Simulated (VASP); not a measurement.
# RbSr3 (Pmm2) in VASP: further runs, part 2 of 2

VASP 6.6.1. Earlier steps stand in the parts before.

### Step 3. Single point, PBEsol

Contents of INCAR:

```
ALGO     = Normal         # electronic algorithm
EDIFF    = 1E-6           # SCF threshold, eV
ENCUT    = 520            # plane-wave cutoff, eV
GGA      = PS             # functional
ISIF     = 2              # what is computed and relaxed
ISMEAR   = 1              # smearing method
LASPH    = T              # aspherical terms in the spheres
LCHARG   = F              # write CHGCAR
LREAL    = F              # projectors in reciprocal space
LWAVE    = F              # write WAVECAR
NBANDS   = 28             # bands
NELM     = 100            # most SCF steps
PREC     = Accurate       # precision mode
SIGMA    = 0.1            # smearing width, eV
```

Contents of KPOINTS:

```
k-points
0
Gamma
  4 4 4
```

Contents of POSCAR:

```
RbSr3
1.0
    6.2473850000      0.0000000000      0.0000000000
    0.0000000000      6.2473850000      0.0000000000
    0.0000000000      0.0000000000      6.2473850000
Rb Sr
1 3
Direct
    0.0000000000      0.0000000000      0.0000000000
    0.0000000000      0.5000000000      0.5080033486
    0.5000000000      0.0000000000      0.5000000000
    0.5000000000      0.5000000000      0.0000000000
```

Potentials or basis: VASP PAW PBE potentials, release 64 (Rb_sv, Sr_sv).

The run is started by

```bash
$ cat potpaw_PBE.64/Rb_sv/POTCAR potpaw_PBE.64/Sr_sv/POTCAR > POTCAR
$ mpirun -np 1 vasp_std > vasp.out
```

OUTCAR:

```text
EDIFF = 1E-6
   ENCUT = 520
   GGA = PS
   ISIF = 2
   ISMEAR = 1
   LASPH = T
   LREAL = F
   NELM = 100
   PREC = Accurate

 ion  position               nearest neighbor table
   1  0.000  0.000  0.000-   2 4.38   2 4.38   4 4.42   3 4.42   3 4.42   4 4.42   3 4.42   4 4.42
                             3 4.42   4 4.42   2 4.45   2 4.45
   2  0.000  0.500  0.508-   1 4.38   4 4.38   1 4.38   4 4.38   3 4.42   3 4.42   3 4.42   3 4.42
                             1 4.45   4 4.45   4 4.45   1 4.45
   3  0.500  0.000  0.500-   1 4.42   4 4.42   1 4.42   4 4.42   4 4.42   4 4.42   1 4.42   1 4.42
                             2 4.42   2 4.42   2 4.42   2 4.42
   4  0.500  0.500  0.000-   2 4.38   2 4.38   3 4.42   3 4.42   1 4.42   3 4.42   3 4.42   1 4.42
                             1 4.42   1 4.42   2 4.45   2 4.45

  LATTYP: Found a simple cubic cell.
 ALAT       =     6.2473850000

  Lattice vectors:

 A1 = (   6.2473850000,   0.0000000000,   0.0000000000)
 A2 = (   0.0000000000,   6.2473850000,   0.0000000000)
 A3 = (   0.0000000000,   0.0000000000,   6.2473850000)

Analysis of symmetry for initial positions (statically):
=====================================================================
 Subroutine PRICEL returns:
 Original cell was already a primitive cell.

 Routine SETGRP: Setting up the symmetry group for a
 simple cubic supercell.

 Subroutine GETGRP returns: Found  4 space group operations
 (whereof  4 operations were pure point group operations)
 out of a pool of 48 trial point group operations.

The static configuration has the point symmetry C_2v.

Analysis of symmetry for dynamics (positions and initial velocities):
=====================================================================
 Subroutine PRICEL returns:
 Original cell was already a primitive cell.

 Routine SETGRP: Setting up the symmetry group for a
 simple cubic supercell.

 Subroutine GETGRP returns: Found  4 space group operations
 (whereof  4 operations were pure point group operations)
 out of a pool of 48 trial point group operations.

The dynamic configuration has the point symmetry C_2v.

 Subroutine INISYM returns: Found  4 space group operations
 (whereof  4 operations are pure point group operations),
 and found     1 'primitive' translations

----------------------------------------------------------------------------------------

                                     Primitive cell

  volume of cell :     243.8343

  direct lattice vectors                    reciprocal lattice vectors
     6.247385000  0.000000000  0.000000000     0.160066972  0.000000000  0.000000000
     0.000000000  6.247385000  0.000000000     0.000000000  0.160066972  0.000000000
     0.000000000  0.000000000  6.247385000     0.000000000  0.000000000  0.160066972

  length of vectors
     6.247385000  6.247385000  6.247385000     0.160066972  0.160066972  0.160066972

  position of ions in fractional coordinates (direct lattice)
     0.000000000  0.000000000  0.000000000
     0.000000000  0.500000000  0.508003349
     0.500000000  0.000000000  0.500000000
     0.500000000  0.500000000  0.000000000

  ion indices of the primitive-cell ions
   primitive index   ion index
                 1           1
                 2           2
                 3           3
                 4           4

----------------------------------------------------------------------------------------

 KPOINTS: k-points

Automatic generation of k-mesh.
 Grid dimensions read from file:
 generate k-points for:    4    4    4

 Generating k-lattice:

  Cartesian coordinates                     Fractional coordinates (reciprocal lattice)
     0.040016743  0.000000000  0.000000000     0.250000000  0.000000000  0.000000000
     0.000000000  0.040016743  0.000000000     0.000000000  0.250000000  0.000000000
     0.000000000  0.000000000  0.040016743     0.000000000  0.000000000  0.250000000

  Length of vectors
     0.040016743  0.040016743  0.040016743

  Shift w.r.t. Gamma in fractional coordinates (k-lattice)
     0.000000000  0.000000000  0.000000000

 Subroutine IBZKPT returns following result:
 ===========================================

 Found     27 irreducible k-points:

 Following reciprocal coordinates:
            Coordinates               Weight
  0.000000  0.000000  0.000000      1.000000
  0.250000  0.000000  0.000000      2.000000
  0.000000  0.250000  0.000000      2.000000
  0.000000  0.000000  0.250000      2.000000
  0.500000  0.000000  0.000000      1.000000
  0.000000  0.500000  0.000000      1.000000
[... 16 lines left out ...]
  0.250000  0.250000  0.500000      4.000000
  0.500000  0.500000  0.250000      2.000000
 [... further k-points ...]
   k-points           NKPTS =     27   k-points in BZ     NKDIM =     27   number of bands    NBANDS=     28
   number of dos      NEDOS =    301   number of ions     NIONS =      4
   total plane-waves  NPLWV = 110592
   dimension x,y,z NGX =    48 NGY =   48 NGZ =   48
   dimension x,y,z NGXF=    96 NGYF=   96 NGZF=   96
   ions per type =               1   3
   NGX,Y,Z   is equivalent  to a cutoff of  12.77, 12.77, 12.77 a.u.
   NGXF,Y,Z  is equivalent  to a cutoff of  25.55, 25.55, 25.55 a.u.
 SYSTEM =  unknown system
   PREC   = accura    normal or accurate (medium, high low for compatibility)
   ISTART =      0    job   : 0-new  1-cont  2-samecut
   ICHARG =      2    charge: 1-file 2-atom 10-const
   ISPIN  =      1    spin polarized calculation?
   LNONCOLLINEAR =      F non collinear calculations
   LSORBIT =      F    spin-orbit coupling
   LASPH  =      T    aspherical Exc in radial PAW
   ENCUT  =  520.0 eV  38.22 Ry    6.18 a.u.  11.62 11.62 11.62*2*pi/ulx,y,z
   NELM   =    100;   NELMIN=  2; NELMDL= -5     # of ELM steps
   EDIFF  = 0.1E-05   stopping-criterion for ELM
   LREAL  =      F    real-space projection
   EDIFFG = 0.1E-04   stopping-criterion for IOM
   NSW    =      0    number of steps for IOM
   IBRION =     -1    ionic relax: 0-MD 1-quasi-New 2-CG
   NFREE  =      0    steps in history (QN), initial steepest desc. (CG)
   ISIF   =      2    stress and relaxation
   ISYM   =      2    0-nonsym 1-usesym 2-fastsym
   POTIM  = 0.5000    time-step for ionic-motion
   TEBEG  =    0.0;   TEEND  =   0.0 temperature during run
   PSTRESS=    0.0 pullay stress
   NELECT =      39.0000    total number of electrons
   NUPDOWN=      -1.0000    fix difference up-down
   EMIN   =  10.00;   EMAX   =-10.00  energy-range for DOS
   EFERMI =   0.00;   METHOD = LEGACY
   ISMEAR =     1;   SIGMA  =   0.10  broadening in eV -4-tet -1-fermi 0-gaus
   EFERMI_NEDOS =   21; number of points for ismear=-14 and -15
   IALGO  =     38    algorithm
   IMIX   =      4    mixing-type and parameters
     AMIX     =   0.40;   BMIX     =  1.00
     AMIX_MAG =   1.60;   BMIX_MAG =  1.00
  volume/ion in A,a.u.               =      60.96       411.37
  Fermi-wavevector in a.u.,A,eV,Ry     =   0.888651  1.679308 10.744539  0.789701
  Thomas-Fermi vector in A             =   2.010109
   LORBIT       =      0    0 simple, 1 ext, 2 COOP (PROOUT), +10 PAW based schemes
   GGA     = PS    functional components
   LHFCALC =     F    Hartree Fock is set to
   AEXX    =    0.0000 exact exchange contribution
   IVDW    =     0    specifies the selected vdW correction
   LEPSILON=     F    determine dielectric tensor
   LRPA    =     F    only Hartree local field effects (RPA)
 non-spin polarized calculation
 Methfessel and Paxton  Order N= 1 SIGMA  =   0.10
  energy-cutoff  :      520.00
  volume of cell :      243.83
 maximum number of plane-waves:      6704
 NGX is ok and might be reduce to    48
   NGX = 23   NGY = 23   NGZ = 23

 number of electron      39.0000001 magnetization

 Free energy of the ion-electron system (eV)
  ---------------------------------------------------
  ext. energy  EPLUGINS =         0.00000000
  ---------------------------------------------------
  free energy    TOTEN  =        -5.97909711 eV

  energy without entropy =       -5.97269000  energy(sigma->0) =       -5.97696141

 E-fermi :   1.0370     XC(G=0):  -7.0066

 val. band max:        1.0145512629   @ k =   0.5000   0.2500   0.2500
 cond. band min:       1.0716391857   @ k =  -0.2500   0.5000   0.0000
 fundamental gap:      0.0570879228
 Fermi energy:         1.0370234865

 k-point     1 :       0.0000    0.0000    0.0000
  band No.  band energies     occupation
      1     -35.8200      2.00000
      2     -35.8117      2.00000
      3     -35.8114      2.00000
      4     -26.9074      2.00000
      5     -17.8416      2.00000
      6     -17.8415      2.00000
[... 733 lines left out ...]
     27       3.0641      0.00000
     28       3.2212      0.00000

 [... further k-points ...]
[... 5 lines left out ...]
  --------------------------------------------------------------------------------------
  -------------------------------------------------------------------------------------
  Total       -0.6979894     -0.6994486     -0.6992287      0.0000000      0.0000000      0.0000000
  in kB       -4.5863226     -4.5959105     -4.5944660      0.0000000      0.0000000      0.0000000
  external PRESSURE =      -4.5922330 kB  Pullay stress =       0.0000000 kB

 VOLUME and BASIS-vectors are now :
 -----------------------------------------------------------------------------
  energy-cutoff  :      520.00
  volume of cell :      243.83
      direct lattice vectors                 reciprocal lattice vectors
     6.247385000  0.000000000  0.000000000     0.160066972  0.000000000  0.000000000
     0.000000000  6.247385000  0.000000000     0.000000000  0.160066972  0.000000000
     0.000000000  0.000000000  6.247385000     0.000000000  0.000000000  0.160066972

 POSITION                                       TOTAL-FORCE (eV/Angst)
 -----------------------------------------------------------------------------------
      0.00000      0.00000      0.00000         0.000000      0.000000      0.027771
      0.00000      3.12369      3.17369         0.000000      0.000000     -0.063647
      3.12369      0.00000      3.12369         0.000000      0.000000      0.009150
      3.12369      3.12369      0.00000         0.000000      0.000000      0.026727
 -----------------------------------------------------------------------------------
    total drift:                                0.000000     -0.000000      0.000244

  FREE ENERGIE OF THE ION-ELECTRON SYSTEM (eV)
  ---------------------------------------------------
  free  energy   TOTEN  =        -5.9790971145 eV

  energy  without entropy=       -5.9726899968  energy(sigma->0) =       -5.97696141
```

It took 1.9 min on 1 thread of Intel Xeon Platinum 8375C at 2.90GHz (Ice Lake), shared host; peak memory 0.41 GiB.

Results:

* Free energy: -5.9791 eV
* Pressure: -0.5 GPa
* Largest force: 0.064 eV/Å
* Band gap on the k mesh: none (metal or under the smearing width)

Forces in eV/Å, atoms in the order of the input:
```
Rb   0.000  0.000  0.028
Sr   0.000  0.000 -0.064
Sr   0.000  0.000  0.009
Sr   0.000  0.000  0.027
```

Caveat: the PAW data sets were made with another functional, which shifts forces and pressure a little.
